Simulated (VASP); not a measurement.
# B6Pb (Pm-3m) in VASP: single point with PBEsol

Aim: the single point of B6Pb with PBEsol.

Program: VASP 6.6.1. These are calculated values, not measurements. Logs are shortened: lines on timing, memory, paths and dates and some standing lists are left out, and cuts for length are marked.

### 1 The cell of the first run

Symmetry: Pm-3m, No. 221, cubic system. The conventional cell has a = 4.222 Å, b = 4.222 Å, c = 4.222 Å, α = 90.00°, β = 90.00°, γ = 90.00°. Within 2.3 Å of B (site symmetry 4mm) lie 5 B at 1.71 to 1.77 Å. Pb (site symmetry m-3m) has 24 B at 3.11 Å and 6 Pb at 4.22 Å within 4.3 Å.

### 2 Single point, PBEsol

File INCAR:

```
SYSTEM = B6Pb
PREC     = Accurate       ! precision mode
ENCUT    = 500            ! plane-wave cutoff, eV
EDIFF    = 1E-6           ! SCF threshold, eV
ISMEAR   = -1             ! smearing method
SIGMA    = 0.1            ! smearing width, eV
LREAL    = .False.        ! projectors in reciprocal space
LASPH    = .True.         ! aspherical terms in the spheres
NELM     = 120            ! most SCF steps
ALGO     = Normal         ! electronic algorithm
ISIF     = 2              ! what is computed and relaxed
LWAVE    = .False.        ! write WAVECAR
LCHARG   = .False.        ! write CHGCAR
GGA      = PS             ! functional
NBANDS   = 25             ! bands
GGA_COMPAT= .False.
```

File KPOINTS:

```
regular mesh
0
Gamma
  6 6 6
  0 0 0
```

File POSCAR:

```
B6Pb
1.0
    4.2218090000      0.0000000000      0.0000000000
    0.0000000000      4.2218090000      0.0000000000
    0.0000000000      0.0000000000      4.2218090000
B Pb
6 1
Direct
    0.2030030000      0.5000000000      0.5000000000
    0.5000000000      0.5000000000      0.7969970000
    0.5000000000      0.5000000000      0.2030030000
    0.5000000000      0.2030030000      0.5000000000
    0.5000000000      0.7969970000      0.5000000000
    0.7969970000      0.5000000000      0.5000000000
    0.0000000000      0.0000000000      0.0000000000
```

Potentials or basis: VASP PAW PBE potentials, release 64 (B, Pb_d).

On the command line:

```sh
> cat potpaw_PBE.64/B/POTCAR potpaw_PBE.64/Pb_d/POTCAR > POTCAR
> mpirun -np 1 vasp_std > vasp.out
```

OUTCAR:

```text
SYSTEM = B6Pb
   PREC = Accurate
   ENCUT = 500
   EDIFF = 1E-6
   ISMEAR = -1
   LREAL = .False.
   LASPH = .True.
   NELM = 120
   ISIF = 2
   GGA = PS

 ion  position               nearest neighbor table
   1  0.203  0.500  0.500-   6 1.71   3 1.77   4 1.77   5 1.77   2 1.77   7 3.11   7 3.11   7 3.11
                             7 3.11
   2  0.500  0.500  0.797-   3 1.71   1 1.77   4 1.77   5 1.77   6 1.77   7 3.11   7 3.11   7 3.11
                             7 3.11
   3  0.500  0.500  0.203-   2 1.71   1 1.77   4 1.77   5 1.77   6 1.77   7 3.11   7 3.11   7 3.11
                             7 3.11
   4  0.500  0.203  0.500-   5 1.71   2 1.77   3 1.77   1 1.77   6 1.77   7 3.11   7 3.11   7 3.11
                             7 3.11
   5  0.500  0.797  0.500-   4 1.71   2 1.77   3 1.77   1 1.77   6 1.77   7 3.11   7 3.11   7 3.11
                             7 3.11
   6  0.797  0.500  0.500-   1 1.71   2 1.77   3 1.77   4 1.77   5 1.77   7 3.11   7 3.11   7 3.11
                             7 3.11
   7  0.000  0.000  0.000-   1 3.11   2 3.11   3 3.11   4 3.11   5 3.11   6 3.11   1 3.11   4 3.11
                             5 3.11   6 3.11   1 3.11   2 3.11   3 3.11   6 3.11   1 3.11   6 3.11

  LATTYP: Found a simple cubic cell.
 ALAT       =     4.2218090000

  Lattice vectors:

 A1 = (   4.2218090000,   0.0000000000,   0.0000000000)
 A2 = (   0.0000000000,   4.2218090000,   0.0000000000)
 A3 = (   0.0000000000,   0.0000000000,   4.2218090000)

Analysis of symmetry for initial positions (statically):
=====================================================================
 Subroutine PRICEL returns:
 Original cell was already a primitive cell.

 Routine SETGRP: Setting up the symmetry group for a
 simple cubic supercell.

 Subroutine GETGRP returns: Found 48 space group operations
 (whereof 48 operations were pure point group operations)
 out of a pool of 48 trial point group operations.

The static configuration has the point symmetry O_h .

Analysis of symmetry for dynamics (positions and initial velocities):
=====================================================================
 Subroutine PRICEL returns:
 Original cell was already a primitive cell.

 Routine SETGRP: Setting up the symmetry group for a
 simple cubic supercell.

 Subroutine GETGRP returns: Found 48 space group operations
 (whereof 48 operations were pure point group operations)
 out of a pool of 48 trial point group operations.

The dynamic configuration has the point symmetry O_h .

 Subroutine INISYM returns: Found 48 space group operations
 (whereof 48 operations are pure point group operations),
 and found     1 'primitive' translations

----------------------------------------------------------------------------------------

                                     Primitive cell

  volume of cell :      75.2481

  direct lattice vectors                    reciprocal lattice vectors
     4.221809000  0.000000000  0.000000000     0.236865287  0.000000000  0.000000000
     0.000000000  4.221809000  0.000000000     0.000000000  0.236865287  0.000000000
     0.000000000  0.000000000  4.221809000     0.000000000  0.000000000  0.236865287

  length of vectors
     4.221809000  4.221809000  4.221809000     0.236865287  0.236865287  0.236865287

  position of ions in fractional coordinates (direct lattice)
     0.203003000  0.500000000  0.500000000
     0.500000000  0.500000000  0.796997000
     0.500000000  0.500000000  0.203003000
     0.500000000  0.203003000  0.500000000
     0.500000000  0.796997000  0.500000000
     0.796997000  0.500000000  0.500000000
     0.000000000  0.000000000  0.000000000

  ion indices of the primitive-cell ions
   primitive index   ion index
                 1           1
                 2           2
                 3           3
                 4           4
                 5           5
                 6           6
                 7           7

----------------------------------------------------------------------------------------

 KPOINTS: regular mesh

Automatic generation of k-mesh.
 Grid dimensions read from file:
 generate k-points for:    6    6    6

 Generating k-lattice:

  Cartesian coordinates                     Fractional coordinates (reciprocal lattice)
     0.039477548  0.000000000  0.000000000     0.166666667  0.000000000  0.000000000
     0.000000000  0.039477548  0.000000000     0.000000000  0.166666667  0.000000000
     0.000000000  0.000000000  0.039477548     0.000000000  0.000000000  0.166666667

  Length of vectors
     0.039477548  0.039477548  0.039477548

  Shift w.r.t. Gamma in fractional coordinates (k-lattice)
     0.000000000  0.000000000  0.000000000

 Subroutine IBZKPT returns following result:
 ===========================================

 Found     20 irreducible k-points:

 Following reciprocal coordinates:
            Coordinates               Weight
  0.000000  0.000000  0.000000      1.000000
  0.166667  0.000000  0.000000      6.000000
  0.333333  0.000000  0.000000      6.000000
  0.500000  0.000000  0.000000      3.000000
  0.166667  0.166667  0.000000     12.000000
  0.333333  0.166667  0.000000     24.000000
[... 12 lines left out ...]
  0.500000  0.500000  0.333333      6.000000
  0.500000  0.500000  0.500000      1.000000
   k-points           NKPTS =     20   k-points in BZ     NKDIM =     20   number of bands    NBANDS=     25
   number of dos      NEDOS =    301   number of ions     NIONS =      7
   total plane-waves  NPLWV =  32768
   dimension x,y,z NGX =    32 NGY =   32 NGZ =   32
   dimension x,y,z NGXF=    64 NGYF=   64 NGZF=   64
   ions per type =               6   1
   NGX,Y,Z   is equivalent  to a cutoff of  12.60, 12.60, 12.60 a.u.
   NGXF,Y,Z  is equivalent  to a cutoff of  25.20, 25.20, 25.20 a.u.
 SYSTEM =  B6Pb
   PREC   = accura    normal or accurate (medium, high low for compatibility)
   ISTART =      0    job   : 0-new  1-cont  2-samecut
   ICHARG =      2    charge: 1-file 2-atom 10-const
   ISPIN  =      1    spin polarized calculation?
   LNONCOLLINEAR =      F non collinear calculations
   LSORBIT =      F    spin-orbit coupling
   LASPH  =      T    aspherical Exc in radial PAW
   ENCUT  =  500.0 eV  36.75 Ry    6.06 a.u.   7.70  7.70  7.70*2*pi/ulx,y,z
   NELM   =    120;   NELMIN=  2; NELMDL= -5     # of ELM steps
   EDIFF  = 0.1E-05   stopping-criterion for ELM
   LREAL  =      F    real-space projection
   EDIFFG = 0.1E-04   stopping-criterion for IOM
   NSW    =      0    number of steps for IOM
   IBRION =     -1    ionic relax: 0-MD 1-quasi-New 2-CG
   NFREE  =      0    steps in history (QN), initial steepest desc. (CG)
   ISIF   =      2    stress and relaxation
   ISYM   =      2    0-nonsym 1-usesym 2-fastsym
   POTIM  = 0.5000    time-step for ionic-motion
   TEBEG  =    0.0;   TEEND  =   0.0 temperature during run
   PSTRESS=    0.0 pullay stress
   NELECT =      32.0000    total number of electrons
   NUPDOWN=      -1.0000    fix difference up-down
   EMIN   =  10.00;   EMAX   =-10.00  energy-range for DOS
   EFERMI =   0.00;   METHOD = LEGACY
   ISMEAR =    -1;   SIGMA  =   0.10  broadening in eV -4-tet -1-fermi 0-gaus
   EFERMI_NEDOS =   21; number of points for ismear=-14 and -15
   IALGO  =     38    algorithm
   IMIX   =      4    mixing-type and parameters
     AMIX     =   0.40;   BMIX     =  1.00
     AMIX_MAG =   1.60;   BMIX_MAG =  1.00
  volume/ion in A,a.u.               =      10.75        72.54
  Fermi-wavevector in a.u.,A,eV,Ry     =   1.231099  2.326439 20.621048  1.515604
  Thomas-Fermi vector in A             =   2.365922
   LORBIT       =      0    0 simple, 1 ext, 2 COOP (PROOUT), +10 PAW based schemes
   GGA     = PS    functional components
   LHFCALC =     F    Hartree Fock is set to
   AEXX    =    0.0000 exact exchange contribution
   IVDW    =     0    specifies the selected vdW correction
   LEPSILON=     F    determine dielectric tensor
   LRPA    =     F    only Hartree local field effects (RPA)
 non-spin polarized calculation
  energy-cutoff  :      500.00
  volume of cell :       75.25
 maximum number of plane-waves:      1935
 NGX is ok and might be reduce to    32
   NGX = 15   NGY = 15   NGZ = 15

 number of electron      31.9999999 magnetization

 Free energy of the ion-electron system (eV)
  ---------------------------------------------------
  ext. energy  EPLUGINS =         0.00000000
  ---------------------------------------------------
  free energy    TOTEN  =       -45.25389834 eV

  energy without entropy =      -45.25231380  energy(sigma->0) =      -45.25310607

 E-fermi :   6.3891     XC(G=0): -11.0849

 val. band max:        5.9307261032   @ k =   0.5000   0.0000   0.0000
 cond. band min:       6.7694255035   @ k =   0.5000   0.5000   0.0000
 fundamental gap:      0.8386994004
 Fermi energy:         6.3891193546

 k-point     1 :       0.0000    0.0000    0.0000
  band No.  band energies     occupation
      1     -11.2039      2.00000
      2     -11.2039      2.00000
      3     -11.1452      2.00000
      4     -11.1452      2.00000
      5     -11.1452      2.00000
      6      -8.4944      2.00000
[... 17 lines left out ...]
     24      13.3938      0.00000
     25      17.1112      0.00000

 k-point     2 :       0.1667    0.0000    0.0000
  band No.  band energies     occupation
      1     -11.2026      2.00000
      2     -11.1923      2.00000
      3     -11.1511      2.00000
      4     -11.1511      2.00000
      5     -11.1445      2.00000
      6      -8.3740      2.00000
[... 17 lines left out ...]
     24      14.2788      0.00000
     25      16.0899      0.00000
[... 474 lines left out ...]
     24      14.2684      0.00000
     25      15.0888      0.00000

 k-point    20 :       0.5000    0.5000    0.5000
  band No.  band energies     occupation
      1     -11.1983      2.00000
      2     -11.1983      2.00000
      3     -11.1983      2.00000
      4     -11.1252      2.00000
      5     -11.1252      2.00000
      6      -7.3129      2.00000
[... 17 lines left out ...]
     24      14.2359      0.00000
     25      14.2359      0.00000

------------------------ aborting loop because EDIFF is reached ----------------------------------------

  FORCE on cell =-STRESS in cart. coord.  units (eV):
  Direction    XX          YY          ZZ          XY          YZ          ZX
  --------------------------------------------------------------------------------------
  -------------------------------------------------------------------------------------
  Total       -1.2662134     -1.2662134     -1.2662134      0.0000000      0.0000000      0.0000000
  in kB      -26.9601159    -26.9601159    -26.9601159      0.0000000      0.0000000      0.0000000
  external PRESSURE =     -26.9601159 kB  Pullay stress =       0.0000000 kB

 VOLUME and BASIS-vectors are now :
 -----------------------------------------------------------------------------
  energy-cutoff  :      500.00
  volume of cell :       75.25
      direct lattice vectors                 reciprocal lattice vectors
     4.221809000  0.000000000  0.000000000     0.236865287  0.000000000  0.000000000
     0.000000000  4.221809000  0.000000000     0.000000000  0.236865287  0.000000000
     0.000000000  0.000000000  4.221809000     0.000000000  0.000000000  0.236865287

 POSITION                                       TOTAL-FORCE (eV/Angst)
 -----------------------------------------------------------------------------------
      0.85704      2.11090      2.11090         0.003635      0.000000      0.000000
      2.11090      2.11090      3.36477        -0.000000      0.000000     -0.003635
      2.11090      2.11090      0.85704        -0.000000      0.000000      0.003635
      2.11090      0.85704      2.11090        -0.000000      0.003635      0.000000
      2.11090      3.36477      2.11090        -0.000000     -0.003635     -0.000000
      3.36477      2.11090      2.11090        -0.003635     -0.000000      0.000000
      0.00000      0.00000      0.00000        -0.000000      0.000000     -0.000000
 -----------------------------------------------------------------------------------
    total drift:                                0.000000      0.000000     -0.000000

  FREE ENERGIE OF THE ION-ELECTRON SYSTEM (eV)
  ---------------------------------------------------
  free  energy   TOTEN  =       -45.2538983383 eV

  energy  without entropy=      -45.2523138042  energy(sigma->0) =      -45.25310607
```

It took 53 s on 1 thread of Intel Xeon 8259CL, shared host; peak memory 0.19 GiB.

Results:

| Property | Result |
| --- | --- |
| Free energy | -45.2539 eV |
| Pressure | -2.7 GPa |
| Largest force | 0.004 eV/Å |
| Band gap on the k mesh | 0.84 eV (least direct gap 1.28 eV) |

Forces on the atoms (eV/Å):
```
B    0.004  0.000  0.000
B    0.000  0.000 -0.004
B    0.000  0.000  0.004
B    0.000  0.004  0.000
B    0.000 -0.004  0.000
B   -0.004  0.000  0.000
Pb   0.000  0.000  0.000
```

Caveat: the PAW data sets were made with another functional, which shifts forces and pressure a little; spin-orbit coupling is left out, which moves the levels of the heavy elements. A k mesh can miss the band edges.
